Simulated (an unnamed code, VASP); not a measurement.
# Al6Ge8O25 (glassy 73GeO2-27Al2O3 (mol %)) in two plane-wave programs

One calculation is typed for both programs; each brings its own data sets. How far apart do they land? Of the first pair: The structure shown is the start of the unnamed-code relaxation below; VASP solves that cell, so the two are compared at the walk's first step.

Main program and level: unnamed code; plane waves, with VASP 6.6.1 beside it; PBE.

### Step 1. Set-up

The cell holds 117 atoms: 24 Ge, 18 Al and 75 O. Cell: a = 11.752 Å, b = 11.752 Å, c = 11.752 Å, α = 90.0°, β = 90.0°, γ = 90.0°. As first built, before any earlier steps moved the atoms or strained the cell (in the runner's words): 117 atoms (24 Ge, 18 Al, 75 O) placed at random at 3.46 g/cm^3, melted at 4000 K for 10 ps at fixed volume with the Morse and Coulomb pair potential with partial charges (Pedone, Malavasi, Menziani, Cormack and Segre, J. Phys. Chem. B 110, 11780 (2006)). Quenched from 4000 K to 300 K at 10 K/ps and fixed volume, held 10 ps at zero pressure.

### Step 2. The unnamed code: relaxation, PBE

The unnamed code runs on its PAW soft_1 files.

The two programs are compared at the cell with which this relaxation starts, whose forces are those of its first step.

Contents of input.yaml:

```yaml
crystal:
  lattice:
    - [11.75225, 0.0, 0.0]
    - [0.0, 11.75225, 0.0]
    - [0.0, 0.0, 11.75225]
  atoms:
    - { symbol: Ge, position: [0.36902, 0.35407, 0.51785] }
    - { symbol: Ge, position: [0.06504, 0.27237, 0.34527] }
    - { symbol: Ge, position: [0.30016, 0.91776, 0.75755] }
    - { symbol: Ge, position: [0.32589, 0.20748, 0.75913] }
    - { symbol: Ge, position: [0.54467, 0.6708, 0.7107] }
    - { symbol: Ge, position: [0.26086, 0.79986, 0.51054] }
    - { symbol: Ge, position: [0.65656, 0.92307, 0.71979] }
    - { symbol: Ge, position: [0.90302, 0.16325, 0.13207] }
    - { symbol: Ge, position: [0.62281, 0.49663, 0.50228] }
    - { symbol: Ge, position: [0.94775, 0.90395, 0.16216] }
    - { symbol: Ge, position: [0.64847, 0.1763, 0.2738] }
    - { symbol: Ge, position: [0.44441, 0.53794, 0.10721] }
    - { symbol: Ge, position: [0.26492, 0.57655, 0.65421] }
    - { symbol: Ge, position: [0.651, 0.71986, 0.3436] }
    - { symbol: Ge, position: [0.21685, 0.56277, 0.93746] }
    - { symbol: Ge, position: [0.95484, 0.1184, 0.63379] }
    - { symbol: Ge, position: [0.70782, 0.78093, 0.06745] }
    - { symbol: Ge, position: [0.94181, 0.52555, 0.70026] }
    - { symbol: Ge, position: [0.92018, 0.663, 0.4461] }
    - { symbol: Ge, position: [0.5974, 0.28895, 0.77799] }
    - { symbol: Ge, position: [0.87829, 0.95548, 0.85619] }
    - { symbol: Ge, position: [0.64424, 0.52057, 0.91579] }
    - { symbol: Ge, position: [0.69701, 0.14947, 0.55832] }
    - { symbol: Ge, position: [0.02388, 0.92907, 0.42965] }
    - { symbol: Al, position: [0.46712, 0.09576, 0.12007] }
    - { symbol: Al, position: [0.1027, 0.33672, 0.72248] }
    - { symbol: Al, position: [0.49896, 0.9618, 0.33326] }
    - { symbol: Al, position: [0.37691, 0.74524, 0.26202] }
    - { symbol: Al, position: [0.85449, 0.32344, 0.88394] }
    - { symbol: Al, position: [0.49853, 0.94425, 0.93797] }
[... 81 atom lines left out ...]
    - { symbol: O, position: [0.74976, 0.42796, 0.498] }
    - { symbol: O, position: [0.42533, 0.62094, 0.22239] }
    - { symbol: O, position: [0.5796, 0.80682, 0.67989] }
    - { symbol: O, position: [0.34506, 0.57382, 0.00375] }
    - { symbol: O, position: [0.36432, 0.41925, 0.16639] }
    - { symbol: O, position: [0.07143, 0.46981, 0.67099] }
kpoints:
  mp_grid: { grid: [1, 1, 1] }
hamiltonian:
  xc: pbe
  pseudopotentials: { kind: paw, paw: { folder: soft_1 } }
scf:
  occupations: { method: fixed }
output:
  forces: true
relax:
  f_tol: 0.05
  max_steps: 120
```

Command:

```bash
> dft run input.yaml --threads 4 --pin off --max-ram 8192MiB --backend cpu --events-out ev --progress --plain --runs-dir out
```

Numbers of over 12 decimals in the logs are rounded to 6 here.

Log:

```text
Engine: dft, aarch64-unknown-linux-gnu
Pseudopotentials: kind: paw
Pseudopotential: Ge, paw, valence charge 14, recommended cutoff 420 eV (normal), soft_1/Ge.paw
Pseudopotential: Al, paw, valence charge 3, recommended cutoff 420 eV (normal), soft_1/Al.paw
Pseudopotential: O, paw, valence charge 6, recommended cutoff 420 eV (normal), soft_1/O.paw
Functional definition: PBE
  parameter kappa = 0.804
  parameter beta = 0.066725
  exchange = pbe_x(kappa = kappa, mu = beta*pi^2/3)
  correlation = pbe_c(beta = beta)
Crystal: 117 atoms, lattice volume = 1623.166 Å³
Basis set: ecut = 420 eV, 31559 PW (Γ), exchange–correlation on 160×160×160 points (8 copies of the dense FFT grid, shifted against one another)
Bands: 537, of which v1, the nominal top of the filled ones, is band 420 counted from 1 (419 counted from 0)
Symmetry: 1 space group operations
Space group: P1 (ITA 1), of the structure as read, at distance tolerance 1.2e-4 Å
k-points: 1
Non-local potential: Ge, projectors of the file, l = 0: 2, l = 1: 2, l = 2: 3, l = 3: 1
Non-local potential: Al, projectors of the file, l = 0: 2, l = 1: 2, l = 2: 1
Non-local potential: O, projectors of the file, l = 0: 2, l = 1: 2, l = 2: 1
PAW form: soft (Blöchl's): semilocal exchange-correlation on the pseudo side does not see the compensation charge
PAW one-centre angular grid: Ge, 590 points (default); XC on 64 Gauss nodes
PAW one-centre angular grid: Al, 110 points (default); XC on 64 Gauss nodes
PAW one-centre angular grid: O, 110 points (default); XC on 64 Gauss nodes
Initial density: superposition of atomic densities (chi_scale 0.1, normalization cell, long waves kept (reshape's long-wave potential 0.60 eV rms))
Initial wavefunctions: pseudopotential atomic-orbital guess
Functional: x = pbe(κ = 0.804, μ = 0.219515), c = pbe(β = 0.066725)
SCF iter   1: F=—  HF=-155399.891408 eV  |F-HF|=—  |Δ(HF+E_count)|=         —  Δρ=1.14e-1  dr2=1.73e2  ethr=3.10e-3  ⟨swp⟩=5.0  Hψ=1640  notcnv=0  defer=112
preconditioner: auto → Resta (q_TF=auto, 2.445 Å⁻¹)  ε∞=2.6  [insulator: Δε(μ)=3.712 eV  Ē_g=21.293 eV  n_scr=388 (ndim 8)  ℏωp=26.7 eV  f_vac=0.116  ε∞_Penn≈2.6]
SCF iter   2: F=—  HF=-155352.807347 eV  |F-HF|=—  |Δ(HF+E_count)|=    4.71e1  Δρ=4.61e-2  dr2=1.71e1  ethr=3.10e-3  ⟨swp⟩=3.0  Hψ=991  notcnv=0  defer=114
SCF iter   3: F=—  HF=-155348.969694 eV  |F-HF|=—  |Δ(HF+E_count)|=    3.84e0  Δρ=1.91e-2  dr2=4.44e0  ethr=2.04e-3  ⟨swp⟩=2.0  Hψ=567  notcnv=0  defer=112
SCF iter   4: F=—  HF=-155348.346538 eV  |F-HF|=—  |Δ(HF+E_count)|=   6.23e-1  Δρ=4.58e-3  dr2=2.79e-1  ethr=5.28e-4  ⟨swp⟩=4.0  Hψ=862  notcnv=0  defer=115
SCF iter   5: F=—  HF=-155348.307937 eV  |F-HF|=—  |Δ(HF+E_count)|=   3.86e-2  Δρ=1.87e-3  dr2=4.66e-2  ethr=3.32e-5  ⟨swp⟩=2.0  Hψ=982  notcnv=0  defer=115
SCF iter   6: F=—  HF=-155348.365188 eV  |F-HF|=—  |Δ(HF+E_count)|=   5.73e-2  Δρ=1.28e-3  dr2=2.09e-2  ethr=5.54e-6  ⟨swp⟩=3.0  Hψ=847  notcnv=0  defer=115
SCF iter   7: F=—  HF=-155348.360632 eV  |F-HF|=—  |Δ(HF+E_count)|=   4.56e-3  Δρ=2.00e-4  dr2=8.13e-4  ethr=2.48e-6  ⟨swp⟩=2.0  Hψ=847  notcnv=0  defer=115
SCF iter   8: F=—  HF=-155348.361898 eV  |F-HF|=—  |Δ(HF+E_count)|=   1.27e-3  Δρ=1.52e-4  dr2=3.11e-4  ethr=9.68e-8  ⟨swp⟩=2.0  Hψ=844  notcnv=0  defer=115
SCF iter   9: F=-155348.361907 eV  HF=-155348.361918 eV  |F-HF|=1.17e-5  |Δ(HF+E_count)|=   1.99e-5  Δρ=5.51e-5  dr2=4.39e-5  ethr=7.44e-9  ⟨swp⟩=3.0  Hψ=2019  notcnv=0
SCF 1 converged in 9 iterations: F = -155348.361907 eV  dr2 = 4.39e-5
  greatest PAW one-centre occupation: 0.999 electrons in one spin orbital (limit 2), on the Ge atom at site 7 (counted from 0), in its partial waves of l = 2
relax step   1: F+E_penalty+E_count = -155348.36190653 eV  Δ(F+E_penalty+E_count) = +0.000e0 eV  max|allowed force component| = 3.272e0 eV/Å  Δτ_max = 0.0000 Å  (9 SCF iters, dr2 threshold 6.25e-5 eV, accepted)
Initial density: handed on by an earlier stage of this run
Initial wavefunctions: those handed on with the density
iter 1 solved again at ethr=2.99e-4 eV; its pass at ethr=3.10e-3 eV (dr2=2.51e0 eV) is discarded
SCF iter   1: F=—  HF=-155354.890485 eV  |F-HF|=—  |Δ(HF+E_count)|=         —  Δρ=2.02e-2  dr2=2.52e0  ethr=2.99e-4  ⟨swp⟩=1.0  Hψ=1910  notcnv=0  defer=114
preconditioner: auto → Resta (q_TF=auto, 2.445 Å⁻¹)  ε∞=2.8  [insulator: Δε(μ)=2.367 eV  Ē_g=19.802 eV  n_scr=388 (ndim 8)  ℏωp=26.7 eV  f_vac=0.186  ε∞_Penn≈2.8]
SCF iter   2: F=—  HF=-155354.279811 eV  |F-HF|=—  |Δ(HF+E_count)|=   6.11e-1  Δρ=9.11e-3  dr2=5.08e-1  ethr=2.99e-4  ⟨swp⟩=2.0  Hψ=834  notcnv=0  defer=115
SCF iter   3: F=—  HF=-155354.250525 eV  |F-HF|=—  |Δ(HF+E_count)|=   2.93e-2  Δρ=2.44e-3  dr2=6.85e-2  ethr=6.05e-5  ⟨swp⟩=3.0  Hψ=848  notcnv=0  defer=115
SCF iter   4: F=—  HF=-155354.249582 eV  |F-HF|=—  |Δ(HF+E_count)|=   9.43e-4  Δρ=8.91e-4  dr2=9.87e-3  ethr=8.15e-6  ⟨swp⟩=3.0  Hψ=883  notcnv=0  defer=115
[...]
- { symbol: Ge, position: [0.648510, 0.180208, 0.272761] }
    - { symbol: Ge, position: [0.443343, 0.545756, 0.100242] }
    - { symbol: Ge, position: [0.281055, 0.592951, 0.652174] }
    - { symbol: Ge, position: [0.658746, 0.732578, 0.355838] }
    - { symbol: Ge, position: [0.226631, 0.574257, 0.931449] }
    - { symbol: Ge, position: [0.972462, 0.107015, 0.639768] }
    - { symbol: Ge, position: [0.710222, 0.785687, 0.089405] }
    - { symbol: Ge, position: [0.942630, 0.527741, 0.706012] }
    - { symbol: Ge, position: [0.908689, 0.661204, 0.452404] }
    - { symbol: Ge, position: [0.588486, 0.267601, 0.765502] }
    - { symbol: Ge, position: [0.889822, 0.949471, 0.850756] }
    - { symbol: Ge, position: [0.627290, 0.498655, 0.906490] }
    - { symbol: Ge, position: [0.703894, 0.133742, 0.550661] }
    - { symbol: Ge, position: [0.021734, 0.907215, 0.445261] }
    - { symbol: Al, position: [0.471506, 0.100180, 0.108894] }
    - { symbol: Al, position: [0.093036, 0.331558, 0.715236] }
    - { symbol: Al, position: [0.487358, 0.960405, 0.334220] }
    - { symbol: Al, position: [0.368425, 0.745534, 0.263590] }
    - { symbol: Al, position: [0.854373, 0.328338, 0.869031] }
    - { symbol: Al, position: [0.515518, 0.948311, 0.943162] }
    - { symbol: Al, position: [0.695741, 0.096963, 0.920024] }
    - { symbol: Al, position: [-0.00107225, 0.516195, 0.224739] }
    - { symbol: Al, position: [0.240933, 0.056672, 0.357304] }
    - { symbol: Al, position: [0.423583, 0.311953, 0.248324] }
    - { symbol: Al, position: [0.133856, 0.305143, 0.936696] }
    - { symbol: Al, position: [0.204894, 0.445172, 0.161139] }
    - { symbol: Al, position: [0.129744, 0.841745, 0.913272] }
    - { symbol: Al, position: [0.871349, 0.579164, 0.973354] }
    - { symbol: Al, position: [0.861501, 0.345367, 0.551319] }
    - { symbol: Al, position: [0.126287, 0.714357, 0.131305] }
    - { symbol: Al, position: [0.132503, 0.065096, 0.089311] }
    - { symbol: Al, position: [0.299225, 0.917448, 0.128714] }
    - { symbol: O, position: [0.813551, 0.019482, 0.957607] }
    - { symbol: O, position: [0.181713, 0.440690, 0.00386851] }
    - { symbol: O, position: [0.398355, 0.987998, 0.039813] }
    - { symbol: O, position: [0.459017, 0.205618, 0.811854] }
    - { symbol: O, position: [0.845100, 0.188692, 0.586793] }
    - { symbol: O, position: [0.215848, 0.022482, 0.210021] }
    - { symbol: O, position: [0.255557, 0.774163, 0.165096] }
    - { symbol: O, position: [0.139419, 0.165841, 0.378873] }
    - { symbol: O, position: [0.142036, 0.694634, 0.976989] }
    - { symbol: O, position: [0.592059, 0.636304, 0.858334] }
    - { symbol: O, position: [0.572727, 0.307527, 0.273207] }
    - { symbol: O, position: [0.944513, 0.076016, 0.782264] }
    - { symbol: O, position: [0.269924, 0.067160, 0.757098] }
    - { symbol: O, position: [0.095511, 0.385259, 0.248704] }
    - { symbol: O, position: [0.578922, 0.853958, 0.387198] }
    - { symbol: O, position: [1.024722, 0.759396, 0.454261] }
    - { symbol: O, position: [0.567114, 0.480693, 0.044919] }
    - { symbol: O, position: [0.691622, -0.00942837, 0.581469] }
    - { symbol: O, position: [0.979011, 0.048724, 0.120484] }
    - { symbol: O, position: [0.380515, 0.040749, 0.399251] }
    - { symbol: O, position: [0.434071, 0.885842, 0.833899] }
    - { symbol: O, position: [0.012745, 0.331007, 0.848095] }
    - { symbol: O, position: [0.940208, 0.525641, 0.091766] }
    - { symbol: O, position: [0.139243, 0.200764, 0.036159] }
[...]
- { symbol: O, position: [0.178524, 0.936758, 0.019919] }
    - { symbol: O, position: [0.740981, 0.155783, 0.156371] }
    - { symbol: O, position: [0.743940, 0.404515, 0.484254] }
    - { symbol: O, position: [0.453838, 0.636894, 0.212656] }
    - { symbol: O, position: [0.592023, 0.798896, 0.664667] }
    - { symbol: O, position: [0.364338, 0.599543, -0.017025] }
    - { symbol: O, position: [0.356240, 0.433862, 0.167068] }
    - { symbol: O, position: [0.068169, 0.464587, 0.654892] }
```

Wall time 4.9 min (4 threads of Arm Neoverse V1, shared host); peak memory 2.3 GiB.

The column dr2 measures how far the density is from self-consistency, as an energy; F and HF (Harris–Foulkes) agree once it is small.

### Step 3. VASP: single point, PBE, start cell, pair 1

The same cell, functional and mesh now go to VASP, with its own data sets.

Lines of VASP's logs that name or quote its potential files are left out.

Contents of INCAR:

```
SYSTEM = Al6Ge8O25
PREC = Accurate
ENCUT = 520
EDIFF = 1E-06
NELM = 120
ISMEAR = 0
SIGMA = 0.01
LREAL = Auto
ALGO = Normal
GGA = PE
NBANDS = 512
LORBIT = 11
LWAVE = .FALSE.
LCHARG = .FALSE.
ISIF = 2
LASPH = .TRUE.
GGA_COMPAT = .FALSE.
EFERMI = MIDGAP
NCORE = 4
```

Contents of POSCAR:

```
Al6Ge8O25
1.0
   11.7522500000      0.0000000000      0.0000000000
    0.0000000000     11.7522500000      0.0000000000
    0.0000000000      0.0000000000     11.7522500000
Ge Al O
24 18 75
Direct
    0.3690186985      0.3540683699      0.5178497734
    0.0650428641      0.2723733753      0.3452700547
    0.3001637984      0.9177561743      0.7575485545
    0.3258865324      0.2074836733      0.7591312302
    0.5446701695      0.6707992087      0.7106979515
    0.2608606863      0.7998638559      0.5105405348
    0.6565636368      0.9230657959      0.7197940820
    0.9030185709      0.1632538450      0.1320683273
    0.6228083984      0.4966283052      0.5022782871
    0.9477504308      0.9039460529      0.1621561829
    0.6484715693      0.1762981557      0.2738028888
    0.4444085175      0.5379395435      0.1072135123
    0.2649194835      0.5765534259      0.6542066413
    0.6509987449      0.7198621541      0.3436022889
    0.2168520922      0.5627688315      0.9374630390
    0.9548384352      0.1184028590      0.6337935289
    0.7078219064      0.7809313110      0.0674509137
    0.9418111425      0.5255504265      0.7002573975
    0.9201812419      0.6629964475      0.4461018103
    0.5974004978      0.2889489247      0.7779871939
    0.8782913910      0.9554766109      0.8561934949
    0.6442425918      0.5205726563      0.9157905933
    0.6970069561      0.1494692506      0.5583186198
    0.0238762790      0.9290731562      0.4296538961
    0.4671190623      0.0957603863      0.1200706248
    0.1027037376      0.3367185007      0.7224829288
    0.4989597737      0.9617988045      0.3332638431
    0.3769065498      0.7452360186      0.2620179115
    0.8544916931      0.3234359378      0.8839413729
    0.4985258142      0.9442532281      0.9379735795
[... 81 atom lines left out ...]
    0.7497628114      0.4279606033      0.4979982557
    0.4253313195      0.6209364164      0.2223914570
    0.5795996511      0.8068242251      0.6798868302
    0.3450573294      0.5738220341      0.0037524729
    0.3643217256      0.4192473782      0.1663936693
    0.0714331298      0.4698079091      0.6709864069
```

Contents of KPOINTS:

```
Automatic mesh
0
Gamma
1 1 1
0 0 0
```

Potentials, in the order of the species: Ge_d, Al and O (PBE family, release 64).

Command:

```bash
> mpirun -np 16 vasp_gam
```

Log:

```text
[banner, memory and clock lines left out]
running   16 mpi-ranks, on    1 nodes
[...]
LDA part: xc-table for (Slater+PW92), standard interpolation
 POSCAR, INCAR and KPOINTS ok, starting setup
[...]
entering main loop
       N       E                     dE             d eps       ncg     rms          rms(c)
DAV:   1     0.274141402981E+05    0.27414E+05   -0.26056E+05  1256   0.383E+03
DAV:   2     0.559461856047E+04   -0.21820E+05   -0.20701E+05  1032   0.107E+03
DAV:   3    -0.102136602559E+03   -0.56968E+04   -0.52807E+04  1120   0.375E+02
DAV:   4    -0.870995055511E+03   -0.76886E+03   -0.75357E+03  1208   0.157E+02
[...]
DAV:  18    -0.771435987969E+03    0.31906E-05   -0.41848E-05  1488   0.258E-02    0.852E-03
DAV:  19    -0.771435988815E+03   -0.84638E-06   -0.20659E-05  1448   0.153E-02    0.664E-03
DAV:  20    -0.771435988475E+03    0.34092E-06   -0.34525E-06   904   0.913E-03
   1 F= -.77143599E+03 E0= -.77143599E+03  d E =0.000000E+00
```

Parts of OUTCAR (step 3):

```text
  FREE ENERGIE OF THE ION-ELECTRON SYSTEM (eV)
  ---------------------------------------------------
  free  energy   TOTEN  =      -771.4359884745 eV

  energy  without entropy=     -771.4359884745  energy(sigma->0) =     -771.43598847

[... 2 further parts left out ...]
[key lines of the parts left out:]
E-fermi :   2.8511
```

The run ends at a pressure of 8.47 GPa, with forces up to 4.2 eV/Å.

(Continued in part 2 of 2.)

[Lines on the potential files, build, host, timing and source positions are cut from VASP's logs without a mark.]

[Logs are printed without paths, hosts, clocks, repeated set-up lines and the standing remarks that a program may print on its own settings, such as how far it seeks lower states.]

[Hosts, paths, dates, database ids (printed as entryN), source tags and the programs' standing remarks are cut or masked in the printed files.]

[VASP runs that did not converge can be left out without a line of their own.]
